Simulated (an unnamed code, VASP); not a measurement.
# Cross-check of Al36Ga12N49 (start site: N_i (6-fold void)) between VASP and the unnamed code, part 2 of 2

One calculation is typed for both programs; each brings its own data sets. How far apart do they land? Of the first pair: The structure shown is the start of the unnamed-code relaxation below; VASP solves that cell, so the two are compared at the walk's first step.

VASP 6.6.1 and the unnamed code.

So far. Step 3 (VASP: single point, PBEsol, start cell, pair 1): The run ends at a pressure of 0.75 GPa, with forces up to 3.8 eV/Å.

## Step 6: VASP: single point, PBEsol, relaxed atoms in a fixed cell, pair 2

Level of this step: PBEsol, spin-polarised from a ferromagnetic start; plane waves and PAW (Al, Ga_d, N) (VASP).

The same cell, functional and mesh now go to VASP, with its own data sets.

Input file INCAR:

```
SYSTEM = Al36Ga12N49
PREC = Accurate
ENCUT = 520
EDIFF = 1E-06
NELM = 200
ISMEAR = 0
SIGMA = 0.01
LREAL = Auto
ALGO = Normal
GGA = PS
NELECT = 508
NBANDS = 328
ISPIN = 2
MAGMOM = 0.01 0 0 -0 0 0 0 0 0 0 0 0 -0 0 -0 0 0 0 0 0 0 0 0.01 0 0 0 0 0 0 0 0 0 0 0 0 0 0 0.01 0 0.02 0 -0 0 0 0 0 0 0 0 0 0 0.03 0.03 -0 0.33 0.03 0 -0 0.01 0.03 0.03 0 -0 0.03 -0 -0 0 0 0 0 -0 0 0 0.01 0 0 0.01 -0 -0 0 0 0 0 0 0.01 0 0 0 0 0 0 0 0 0 0 0 0.33
LORBIT = 11
LWAVE = .FALSE.
LCHARG = .FALSE.
ISIF = 2
ISYM = 0
NUPDOWN = 2
LASPH = .TRUE.
GGA_COMPAT = .FALSE.
NCORE = 2
```

Input file POSCAR:

```
Al36Ga12N49
1.0
   10.0869203600      0.0000000000      0.0002527800
    0.0000000000      9.3901567800      0.0000000000
   -0.0064481600      0.0000000000     10.8360190400
Al Ga N
36 12 49
Direct
    0.2491095236      0.1682347830      0.1104705164
    0.0012495743      0.1682526453      0.4181279515
[... 2 atom lines left out ...]
    0.0037608201      0.1682347305      0.9170922088
[... 1 atom line left out ...]
    0.2510610851      0.5007555278      0.0849211810
[... 1 atom line left out ...]
    0.0027422525      0.3369979337      0.1678115022
[... 1 atom line left out ...]
    0.9975158866      0.5043777168      0.9195069937
[... 1 atom line left out ...]
    0.2510563295      0.8356568625      0.0849157924
[... 5 atom lines left out ...]
    0.7592754004      0.1681905957      0.0899064216
    0.5019645113      0.1682600621      0.4191120109
    0.5042947551      0.0012223638      0.1698334096
[... 1 atom line left out ...]
    0.5349724889      0.1682876500      0.9255701218
[... 1 atom line left out ...]
    0.7505763992      0.5016228592      0.0856905346
[... 1 atom line left out ...]
    0.5042843229      0.3352531084      0.1698457609
[... 1 atom line left out ...]
    0.5018760084      0.5000384652      0.9189775660
    0.5023759259      0.3352806182      0.6669827337
[... 2 atom lines left out ...]
    0.5017361858      0.6682424238      0.1668567532
[... 1 atom line left out ...]
    0.5018953307      0.8364667836      0.9189843298
[... 1 atom line left out ...]
    0.2508156364      0.9989179120      0.3394454228
    0.2359821077      0.9772463470      0.8161484399
    0.2508082477      0.3375467638      0.3394635413
    0.2359626425      0.3591491566      0.8161056874
[... 1 atom line left out ...]
    0.2504507058      0.6682549569      0.8352091467
[... 3 atom lines left out ...]
    0.7546477513      0.3370575422      0.8328733316
[... 3 atom lines left out ...]
    0.0648104088      0.1682455414      0.0848366620
    0.3139679530      0.1682846211      0.4212931780
    0.3141912329      0.9977925924      0.1706567072
[... 2 atom lines left out ...]
    0.2710925093      0.1682166656      0.8743273239
[... 2 atom lines left out ...]
    0.0627295508      0.5017453251      0.0838172242
[... 1 atom line left out ...]
    0.3141749821      0.3386779424      0.1706956872
    0.0475511107      0.3394596792      0.8310565403
[... 1 atom line left out ...]
    0.3128109449      0.4990619010      0.9203333680
    0.3129210297      0.3385712653      0.6572948586
[... 3 atom lines left out ...]
    0.3130415010      0.6682207850      0.1612723509
[... 2 atom lines left out ...]
    0.3128622903      0.8374424364      0.9203929220
[... 1 atom line left out ...]
    0.5576794298      0.0010133370      0.3365888559
    0.5733929034      0.1682216417      0.0940093621
[... 2 atom lines left out ...]
    0.5591090152      0.0016320818      0.8342335859
[... 1 atom line left out ...]
    0.8133072373      0.1682652069      0.9221330643
[... 1 atom line left out ...]
    0.5576868799      0.3354932262      0.3365910364
    0.5616486941      0.5008440955      0.0850701572
[... 1 atom line left out ...]
    0.8157170376      0.3370095473      0.1658828531
    0.5591715884      0.3349034330      0.8342254390
[... 1 atom line left out ...]
    0.8113069327      0.5031263287      0.9220360670
[... 2 atom lines left out ...]
    0.5616606652      0.8356215421      0.0850747059
[... 2 atom lines left out ...]
    0.5539111608      0.6682353606      0.8352455699
[... 3 atom lines left out ...]
    0.3518189535      0.1685539802      0.9641293884
```

Input file KPOINTS:

```
Points of the shifted mesh
1
Reciprocal
 0.2500000000  0.2500000000  0.2500000000 1
```

Potentials, in the order of the species: Al, Ga_d and N (PBE family, release 64).

Launch:

```
$ mpirun -np 8 vasp_std
```

Log:

```text
[banner, memory and clock lines left out]
running    8 mpi-ranks, on    1 nodes
[...]
[... a notice as in an earlier step ...]

 LDA part: xc-table for (Slater+PW92), standard interpolation
 POSCAR, INCAR and KPOINTS ok, starting setup
[...]
entering main loop
       N       E                     dE             d eps       ncg     rms          rms(c)
DAV:   1     0.725669141635E+04    0.72567E+04   -0.18382E+05  1312   0.195E+03
DAV:   2     0.130949106342E+04   -0.59472E+04   -0.55402E+04  1352   0.576E+02
DAV:   3    -0.602639909400E+03   -0.19121E+04   -0.17657E+04  1856   0.245E+02
DAV:   4    -0.824624116396E+03   -0.22198E+03   -0.21892E+03  1888   0.895E+01
DAV:   5    -0.834516450836E+03   -0.98923E+01   -0.98184E+01  1952   0.221E+01BRMIX: very serious problems
 the old and the new charge density differ
 old charge density:   509.00000 new  508.00000
    0.556E+01
DAV:   6    -0.731625510731E+03    0.10289E+03   -0.35206E+02  2408   0.597E+01    0.191E+01
DAV:   7    -0.733122562509E+03   -0.14971E+01   -0.42547E+01  1544   0.131E+01    0.134E+01
DAV:   8    -0.732422108190E+03    0.70045E+00   -0.55808E+00  2144   0.109E+01    0.395E+00
DAV:   9    -0.732311320187E+03    0.11079E+00   -0.80004E-01  2008   0.550E+00    0.169E+00
[...]
DAV:  17    -0.732316581514E+03   -0.36465E-05   -0.54735E-05  1592   0.212E-02    0.667E-03
DAV:  18    -0.732316582557E+03   -0.10434E-05   -0.15252E-05  1528   0.151E-02    0.458E-03
DAV:  19    -0.732316582626E+03   -0.69092E-07   -0.20221E-06   960   0.142E-02
   1 F= -.73231658E+03 E0= -.73231658E+03  d E =-.286089E-39  mag=     2.0000
```

Parts of OUTCAR (step 6):

```text
  FREE ENERGIE OF THE ION-ELECTRON SYSTEM (eV)
  ---------------------------------------------------
  free  energy   TOTEN  =      -732.3165826263 eV

  energy  without entropy=     -732.3165826263  energy(sigma->0) =     -732.31658263

 magnetization (x)
# of ion       s       p       d       tot
------------------------------------------
    1        0.005   0.011   0.000   0.016
    2        0.000   0.000   0.000   0.000
    3        0.000   0.000   0.000   0.000
    4       -0.000  -0.000   0.000  -0.001
    5       -0.000   0.000   0.000  -0.000
    6        0.000   0.000   0.000   0.000
    7       -0.000  -0.000   0.000  -0.000
    8        0.000   0.000   0.000   0.000
    9        0.000   0.000   0.000   0.000
   10        0.001   0.001   0.000   0.002
   11        0.000   0.000   0.000   0.000
   12        0.000   0.000   0.000   0.000
   13       -0.000  -0.000   0.000  -0.000
[...]
--------------------------------------------------
tot          0.069   1.332   0.035   1.436
```

The run ends at a pressure of 0.58 GPa, with forces up to 0.24 eV/Å.

## Step 7: Side by side

What differs besides the data sets and the points named for the pairs above, as far as they apply: site moments are counted in spheres of each program's own size. Total energies have different zeros and are not compared.

Both answers:

```tsv
quantity	unnamed code	VASP	difference
total moment, fixed by the input (μB)	2.00	2.00	0.00
moment on N97 (μB)	0.34	0.53	-0.20
moment on N55 (μB)	0.33	0.52	-0.19
```

Forces on 8 of the 97 atoms, those with the largest forces and the largest differences (eV/Å; atoms numbered as in POSCAR):

```tsv
atom	unnamed code x, y, z	VASP x, y, z
N55	0.003, -0.002, 0.004	-0.152, -0.002, -0.187
N59	0.003, -0.002, 0.001	-0.008, -0.004, -0.017
N71	0.000, 0.005, -0.002	-0.010, 0.012, -0.016
N80	-0.003, 0.002, 0.010	-0.010, 0.002, 0.021
N87	-0.003, -0.003, -0.002	-0.014, -0.005, -0.015
N88	-0.003, -0.004, 0.009	-0.009, -0.005, 0.020
N95	-0.003, 0.005, -0.002	-0.015, 0.007, -0.016
N97	0.000, -0.001, -0.003	0.155, 0.000, 0.184
```

The forces differ by 21 meV/Å r.m.s., where the r.m.s. force is 0.005 eV/Å in the unnamed code and 0.021 eV/Å in VASP: the atoms lie near their places of rest in the unnamed code, so a percentage would say little (all taken over all components). The cell carries a charge of +1 e against a uniform background, so its pressure also hangs on how the neutralising background is counted, and in a defect's cell a gap may be the spacing between its levels.

## Step 8: Summary of results

```yaml
r_m_s_force_difference_single_point_pbesol_start_cell_pair_1: 1.1 % of the r.m.s. force
r_m_s_force_difference_single_point_pbesol_relaxed_atoms_in_a_fixed_cell_pair_2: 21 meV/Å
```

What this shows: The r.m.s. force difference is 21 meV/Å (single point, PBEsol, relaxed atoms in a fixed cell, pair 2), beyond the 12 meV/Å picked in this series as the mark of a large difference. What causes the difference of the single point, PBEsol, relaxed atoms in a fixed cell, pair 2 pair stays open here. Such differences can come from data sets, numerical settings and the points named under the comparisons, not from the functional's error against experiment.

[Lines on the potential files, build, host, timing and source positions are cut from VASP's logs without a mark.]

[Logs are printed without paths, hosts, clocks, repeated set-up lines and the standing remarks that a program may print on its own settings, such as how far it seeks lower states.]

[Hosts, paths, dates, database ids (printed as entryN), source tags and the programs' standing remarks are cut or masked in the printed files.]

[VASP runs that did not converge can be left out without a line of their own.]
